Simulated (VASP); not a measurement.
# AgI (Miersite): the relaxed cell at several levels, part 2 of 2

Which functional gives the lattice of AgI (Miersite) as experiment finds it, and is a dearer one worth its cost? The start is a cell from a database of measured crystal structures.

VASP 6.6.1, plane waves and PAW; the level of theory is named at each step.

So far. Step 2 (Relaxation with PBE): It ends with forces that vanish by symmetry and a pressure of 0.00 GPa. The volume lies +5.9 % from that of the database's start. The conventional cell has a = 6.624 Å.

**3. Relaxation with LDA**

This step: LDA; plane waves and PAW (Ag, I) (VASP 6.6.1).

LDA, the lowest rung, knows the local density alone.

File INCAR:

```
SYSTEM = AgI
PREC = Accurate
ENCUT = 520
EDIFF = 1E-06
NELM = 100
ISMEAR = -1
SIGMA = 0.05
LREAL = .FALSE.
ALGO = Normal
GGA = CA
NBANDS = 15
LASPH = .TRUE.
LORBIT = 11
LWAVE = .FALSE.
LCHARG = .FALSE.
KPAR = 2
IBRION = 2
NSW = 60
ISIF = 3
EDIFFG = -0.01
```

File POSCAR:

```
AgI
1.0
    0.0000000000      3.2495500000      3.2495500000
    3.2495500000      0.0000000000      3.2495500000
    3.2495500000      3.2495500000      0.0000000000
Ag I
1 1
Direct
    0.2500000000      0.2500000000      0.2500000000
    0.0000000000      0.0000000000      0.0000000000
```

File KPOINTS:

```
Automatic mesh
0
Gamma
7 7 7
0 0 0
```

The projector-augmented-wave data sets are Ag and I (PBE family, release 64).

Command:

```bash
> mpirun -np 2 vasp_std
```

Log:

```text
[banner, memory and clock lines left out]
running    2 mpi-ranks, on    1 nodes
 distrk:  each k-point on    1 cores,    2 groups
 distr:  one band on    1 cores,    1 groups

 POSCAR found type information on POSCAR AgI
 POSCAR found :  2 types and       2 ions
|                                                                             |
|               ----> ADVICE to this user running VASP <----                  |
|                                                                             |
|     You enforced a specific xc type in the INCAR file but a different       |
|     [... a line on the potential file left out ...]
|     I HOPE YOU KNOW WHAT YOU ARE DOING!                                     |
|                                                                             |

 LDA part: xc-table for (Slater(with rela. corr.)+CA(PZ))
 , standard interpolation
 POSCAR, INCAR and KPOINTS ok, starting setup
 FFT: planning ... GRIDC
 FFT: planning ... GRID_SOFT
 FFT: planning ... GRID
 WAVECAR not read
 entering main loop
       N       E                     dE             d eps       ncg     rms          rms(c)
DAV:   1     0.818378870896E+02    0.81838E+02   -0.74420E+03   600   0.995E+02
DAV:   2    -0.354321974982E+01   -0.85381E+02   -0.80146E+02   719   0.199E+02
DAV:   3    -0.628233166970E+01   -0.27391E+01   -0.27314E+01   719   0.361E+01
DAV:   4    -0.630630417956E+01   -0.23973E-01   -0.23971E-01   770   0.385E+00
DAV:   5    -0.630671403928E+01   -0.40986E-03   -0.40986E-03   775   0.508E-01    0.521E+00
DAV:   6    -0.613489606134E+01    0.17182E+00   -0.61615E-01   628   0.106E+01    0.385E+00
DAV:   7    -0.613274780536E+01    0.21483E-02   -0.50794E-02   635   0.156E+00    0.186E+00
DAV:   8    -0.613023603390E+01    0.25118E-02   -0.22051E-03   768   0.435E-01    0.301E-01
DAV:   9    -0.613013031895E+01    0.10571E-03   -0.38466E-04   705   0.259E-01    0.524E-02
DAV:  10    -0.613013479377E+01   -0.44748E-05   -0.29974E-05   754   0.380E-02    0.360E-02
DAV:  11    -0.613014030719E+01   -0.55134E-05   -0.52231E-06   656   0.146E-02    0.666E-03
DAV:  12    -0.613014025457E+01    0.52617E-07   -0.73605E-07   405   0.115E-02
   1 F= -.61301403E+01 E0= -.61301401E+01  d E =-.613014E+01
 curvature:   0.00 expect dE= 0.000E+00 dE for cont linesearch  0.000E+00
 trial: gam= 0.00000 g(F)=  0.966E-48 g(S)=  0.726E-01 ort = 0.000E+00 (trialstep = 0.100E+01)
 search vector abs. value=  0.726E-01
 bond charge predicted
       N       E                     dE             d eps       ncg     rms          rms(c)
DAV:   1    -0.726380914905E+01   -0.11337E+01   -0.15861E+01   600   0.421E+01    0.667E+00
DAV:   2    -0.623094984803E+01    0.10329E+01   -0.36447E+00   600   0.233E+01    0.192E+00
DAV:   3    -0.617732175129E+01    0.53628E-01   -0.10395E-01   635   0.310E+00    0.985E-01
DAV:   4    -0.616583723649E+01    0.11485E-01   -0.44945E-02   657   0.109E+00    0.606E-01
DAV:   5    -0.616556382292E+01    0.27341E-03   -0.15675E-03   670   0.381E-01    0.572E-01
DAV:   6    -0.616539460215E+01    0.16922E-03   -0.10304E-03   649   0.227E-01    0.122E-01
DAV:   7    -0.616531826896E+01    0.76333E-04   -0.21365E-04   712   0.189E-01    0.700E-02
DAV:   8    -0.616532162944E+01   -0.33605E-05   -0.41579E-05   670   0.476E-02    0.315E-02
DAV:   9    -0.616532081340E+01    0.81604E-06   -0.25630E-06   635   0.150E-02
   2 F= -.61653208E+01 E0= -.61653207E+01  d E =-.351806E-01
[... from here on, the cycles between the ionic steps are left out ...]
   3 F= -.61655667E+01 E0= -.61655666E+01  d E =-.354265E-01
   4 F= -.61655307E+01 E0= -.61655305E+01  d E =-.353904E-01
   5 F= -.61655331E+01 E0= -.61655330E+01  d E =-.241919E-05
   6 F= -.61655401E+01 E0= -.61655400E+01  d E =-.943689E-05
   7 F= -.61655401E+01 E0= -.61655400E+01  d E =0.404953E-08
   8 F= -.61655405E+01 E0= -.61655403E+01  d E =-.342905E-06
   9 F= -.61655411E+01 E0= -.61655410E+01  d E =-.103358E-05
  10 F= -.61655425E+01 E0= -.61655424E+01  d E =-.239776E-05
  11 F= -.61655451E+01 E0= -.61655449E+01  d E =-.495344E-05
  12 F= -.61655498E+01 E0= -.61655497E+01  d E =-.968998E-05
  13 F= -.61655573E+01 E0= -.61655572E+01  d E =-.171874E-04
 curvature:  -0.19 expect dE=-0.578E-05 dE for cont linesearch -0.578E-05
 ZBRENT: increasing intervall
 opt :   0.6594  next Energy=    -6.165569 (dE=-0.291E-04)
 bond charge predicted
       N       E                     dE             d eps       ncg     rms          rms(c)
DAV:   1    -0.616567760707E+01   -0.11998E-03   -0.16870E-03   600   0.439E-01    0.683E-02
DAV:   2    -0.616557244573E+01    0.10516E-03   -0.30504E-04   600   0.237E-01    0.240E-02
DAV:   3    -0.616556657195E+01    0.58738E-05   -0.12805E-05   635   0.233E-02    0.154E-02
DAV:   4    -0.616556528470E+01    0.12872E-05   -0.35109E-06   635   0.133E-02    0.506E-03
DAV:   5    -0.616556524320E+01    0.41498E-07   -0.27147E-07   300   0.587E-03
  14 F= -.61655652E+01 E0= -.61655651E+01  d E =-.251323E-04
 curvature:  -0.39 expect dE=-0.689E-06 dE for cont linesearch -0.689E-06
 trial: gam=-0.13034 g(F)=  0.125E-49 g(S)=  0.175E-05 ort = 0.113E-04 (trialstep = 0.133E+00)
 search vector abs. value=  0.419E-07
 reached required accuracy - stopping structural energy minimisation
```

It took 59 s on 2 MPI ranks of Intel Xeon Platinum 8488C (Sapphire Rapids), shared host; peak memory 0.36 GiB.

Parts of OUTCAR (step 3):

```text
The static configuration has the point symmetry T_d .

 Found     20 irreducible k-points:

   NELECT =      18.0000    total number of electrons

 E-fermi :   4.1797

 k-point     1 :       0.0000    0.0000    0.0000
  band No.  band energies     occupation
    ...
      5       0.1726      2.00000
      6       0.1726      2.00000
      7       3.6062      1.99998
      8       3.6062      1.99998
      9       3.6062      1.99998
     10       4.6883      0.00008
     11       9.1039      0.00000
     12       9.1039      0.00000
     13       9.1039      0.00000
     14      12.2988      0.00000
    ...

 k-point     2 :       0.1429    0.0000    0.0000
  band No.  band energies     occupation
    ...
      5       0.1668      2.00000
      6       0.1668      2.00000
      7       2.6407      2.00000
      8       3.4407      2.00000
      9       3.4407      2.00000
     10       5.5067      0.00000
     11       8.8657      0.00000
     12       9.3432      0.00000
     13       9.3432      0.00000
     14      12.9019      0.00000
    ...

  Total       -0.0049129     -0.0049129     -0.0049129      0.0000000     -0.0000000      0.0000000
  in kB       -0.1227334     -0.1227334     -0.1227334      0.0000000     -0.0000000      0.0000000
  external PRESSURE =      -0.1227334 kB  Pullay stress =       0.0000000 kB

  energy-cutoff  :      520.00
  volume of cell :       64.13
      direct lattice vectors                 reciprocal lattice vectors
    -0.000000000  3.177010551  3.177010551    -0.157380655  0.157380655  0.157380655
     3.177010551 -0.000000000  3.177010551     0.157380655 -0.157380655  0.157380655
     3.177010551  3.177010551 -0.000000000     0.157380655  0.157380655 -0.157380655

 POSITION                                       TOTAL-FORCE (eV/Angst)
 -----------------------------------------------------------------------------------
      1.58851      1.58851      1.58851        -0.000000      0.000000     -0.000000
      0.00000      0.00000      0.00000         0.000000     -0.000000      0.000000
 -----------------------------------------------------------------------------------
    total drift:                               -0.000000     -0.000000      0.000000

  FREE ENERGIE OF THE ION-ELECTRON SYSTEM (eV)
  ---------------------------------------------------
  free  energy   TOTEN  =        -6.1655652432 eV

  energy  without entropy=       -6.1655649729  energy(sigma->0) =       -6.16556511

 total charge
# of ion       s       p       d       tot
------------------------------------------
    1        0.331   0.268   9.280   9.879
    2        1.500   2.739   0.044   4.283
--------------------------------------------------
tot          1.831   3.007   9.324  14.162

[... 8 parts as in an earlier step ...]

[... 5 further parts left out ...]
```

The PAW data sets were made with PBE, though LDA sets exist; this is a small mismatch.

Step by step:

| step | energy less that of the first step (eV) | largest force (eV/Å) | pressure (GPa) | volume (Å³) |
| --- | --- | --- | --- | --- |
| 1 | 0.0000 | 0.0000 | -2.34 | 68.63 |
| 2 | -0.0352 | 0.0000 | 0.24 | 63.77 |
| 3 | -0.0354 | 0.0000 | 0.07 | 64.13 |
| 4 | -0.0354 | 0.0000 | -0.08 | 64.25 |
| 5 | -0.0354 | 0.0000 | -0.09 | 64.25 |
| 6 | -0.0354 | 0.0000 | -0.08 | 64.23 |
| 7 | -0.0354 | 0.0000 | -0.07 | 64.23 |
| 8 | -0.0354 | 0.0000 | -0.07 | 64.23 |
| 9 | -0.0354 | 0.0000 | -0.08 | 64.23 |
| 10 | -0.0354 | 0.0000 | -0.08 | 64.23 |
| 11 | -0.0354 | 0.0000 | -0.07 | 64.22 |
| 12 | -0.0354 | 0.0000 | -0.06 | 64.21 |
| 13 | -0.0354 | 0.0000 | -0.05 | 64.18 |
| 14 | -0.0354 | 0.0000 | -0.01 | 64.13 |

| conventional cell, symmetrised | before | after | change |
| --- | --- | --- | --- |
| a (Å) | 6.499 | 6.354 | -2.2 % |
| b (Å) | 6.499 | 6.354 | -2.2 % |
| c (Å) | 6.499 | 6.354 | -2.2 % |
| volume (Å³/atom) | 34.31 | 32.07 | -6.5 % |

Final coordinates:

```cif
data_structure
_symmetry_space_group_name_H-M 'P 1'
_symmetry_Int_Tables_number 1
_cell_length_a 4.4930
_cell_length_b 4.4930
_cell_length_c 4.4930
_cell_angle_alpha 60.000
_cell_angle_beta 60.000
_cell_angle_gamma 60.000
_cell_volume 64.13
loop_
_atom_site_label
_atom_site_type_symbol
_atom_site_fract_x
_atom_site_fract_y
_atom_site_fract_z
_atom_site_occupancy
Ag1 Ag 0.25000 0.25000 0.25000 1
I2 I 0.00000 0.00000 0.00000 1
```

This step gave:

```
free energy (TOTEN)             : -6.166 eV
Fermi energy                    : 4.180 eV
pressure                        : -0.01227 GPa
SCF cycles over all ionic steps : 60
gap on the k-mesh               : 1.082 eV
least direct gap on the k-mesh  : 1.082 eV
```

It ends at 32.07 Å³/atom, -6.5 % from the start, with -0.01 GPa left. The conventional cell has a = 6.354 Å.

**4. Relaxation with PBE + D3(BJ)**

This step: PBE with D3(BJ); plane waves and PAW (Ag, I) (VASP 6.6.1).

A dispersion term adds the long-range attraction that semilocal functionals lack. D3 with Becke-Johnson damping keeps a finite attraction at short range.

INCAR: that of step 3 with these lines changed.

```diff
@@ -9,3 +9,4 @@
 ALGO = Normal
-GGA = CA
+GGA = PE
+IVDW = 12
 NBANDS = 15
```

POSCAR is that of step 3.

KPOINTS is that of step 3.

Command:

```bash
> mpirun -np 2 vasp_std
```

Log:

```text
[... set-up lines as in an earlier step ...]
 entering main loop
       N       E                     dE             d eps       ncg     rms          rms(c)
[... 12 cycles as in an earlier step ...]
   1 F= -.54148160E+01 E0= -.54148160E+01  d E =-.541482E+01
[...]
reached required accuracy - stopping structural energy minimisation
```

It took 16 s on 2 MPI ranks; peak memory 0.42 GiB; 32 s of CPU time.

Parts of OUTCAR (step 4):

```text
 Edisp (eV)   -0.64390

  Total      -0.01937    -0.01937    -0.01937     0.00000     0.00000     0.00000
  in kB      -0.45224    -0.45224    -0.45224     0.00000     0.00000     0.00000
  external pressure =       -0.45 kB  Pullay stress =        0.00 kB

 POSITION                                       TOTAL-FORCE (eV/Angst)
 -----------------------------------------------------------------------------------
      1.62478      1.62478      1.62478         0.000000      0.000000      0.000000
      0.00000      0.00000      0.00000        -0.000000     -0.000000     -0.000000
 -----------------------------------------------------------------------------------
    total drift:                               -0.000000     -0.000000     -0.000000

  FREE ENERGIE OF THE ION-ELECTRON SYSTEM (eV)
  ---------------------------------------------------
  free  energy   TOTEN  =        -5.4148160489 eV

  energy  without entropy=       -5.4148160229  energy(sigma->0) =       -5.41481604

[... 2 parts as in an earlier step ...]

[... 2 further parts left out ...]
[key lines of the parts left out:]
E-fermi :   3.8155
```

Little changed from the start: no atom moved by 0.005 Å and no cell edge by 0.1 %.

It ends at 34.31 Å³/atom, under 0.05 % from the start, with -0.05 GPa left. The conventional cell has a = 6.499 Å. Against plain PBE, the dispersion term moves a by -1.9 %.

**5. The cells as a table**

This step: relaxed cells at several levels; plane waves and PAW (VASP 6.6.1).

Derived from the runs above.

Lengths are those of the conventional cell; cost is the wall time of each run, as given at its step, times its ranks, without the set-up around it. Results by level, by row:

| level | volume (Å³/atom) | change from the start (%) | a (Å) | cost (core minutes) |
| --- | --- | --- | --- | --- |
| PBE | 36.34 | 5.9 | 6.624 | 2 |
| LDA | 32.07 | -6.5 | 6.354 | 1.97 |
| PBE + D3(BJ) | 34.31 | 0 | 6.499 | 0.547 |

**6. Outcome**

```json
{
  "volume, PBE": "36.34 Å³/atom",
  "volume, LDA": "32.07 Å³/atom",
  "volume, PBE + D3(BJ)": "34.31 Å³/atom"
}
```

In words: For AgI (Miersite) the levels give volumes between 32.07 Å³/atom (LDA) and 36.34 Å³/atom (PBE), a spread of 13.3 %, while the cost of the finished runs spans a factor of 3.7. Against the volume of the start, a cell from experiment, PBE + D3(BJ) comes nearest (under 0.05 %) and LDA lies farthest (-6.5 %); thermal expansion is in that cell alone. Within 2 % of it: PBE + D3(BJ). The costs hold the number of ionic steps as well as the price of the functional. Adding D3(BJ) to PBE changes the volume by -5.6 % (a by -1.9 %). Within 0.02 Å all end in space group F-43m; the runs can't lower the symmetry of the start. Each is a single relaxation on the plane waves of the start cell, so larger changes of volume carry a basis-set error that was not tested here. Zero-point and thermal expansion are not included.

[Lines on the potential files, build, host, timing and source positions are cut from VASP's logs without a mark.]

[Logs are printed without paths, hosts, clocks, repeated set-up lines and the standing remarks that a program may print on its own settings, such as how far it seeks lower states.]

[Hosts, paths, dates, database ids (printed as entryN), source tags and the programs' standing remarks are cut or masked in the printed files.]

[A measured line is paired with the nearest computed mode of its activity, which favours agreement.]

[In band tables of VASP the shares of atoms and orbitals are scaled to a sum of 1 inside the atoms' spheres.]
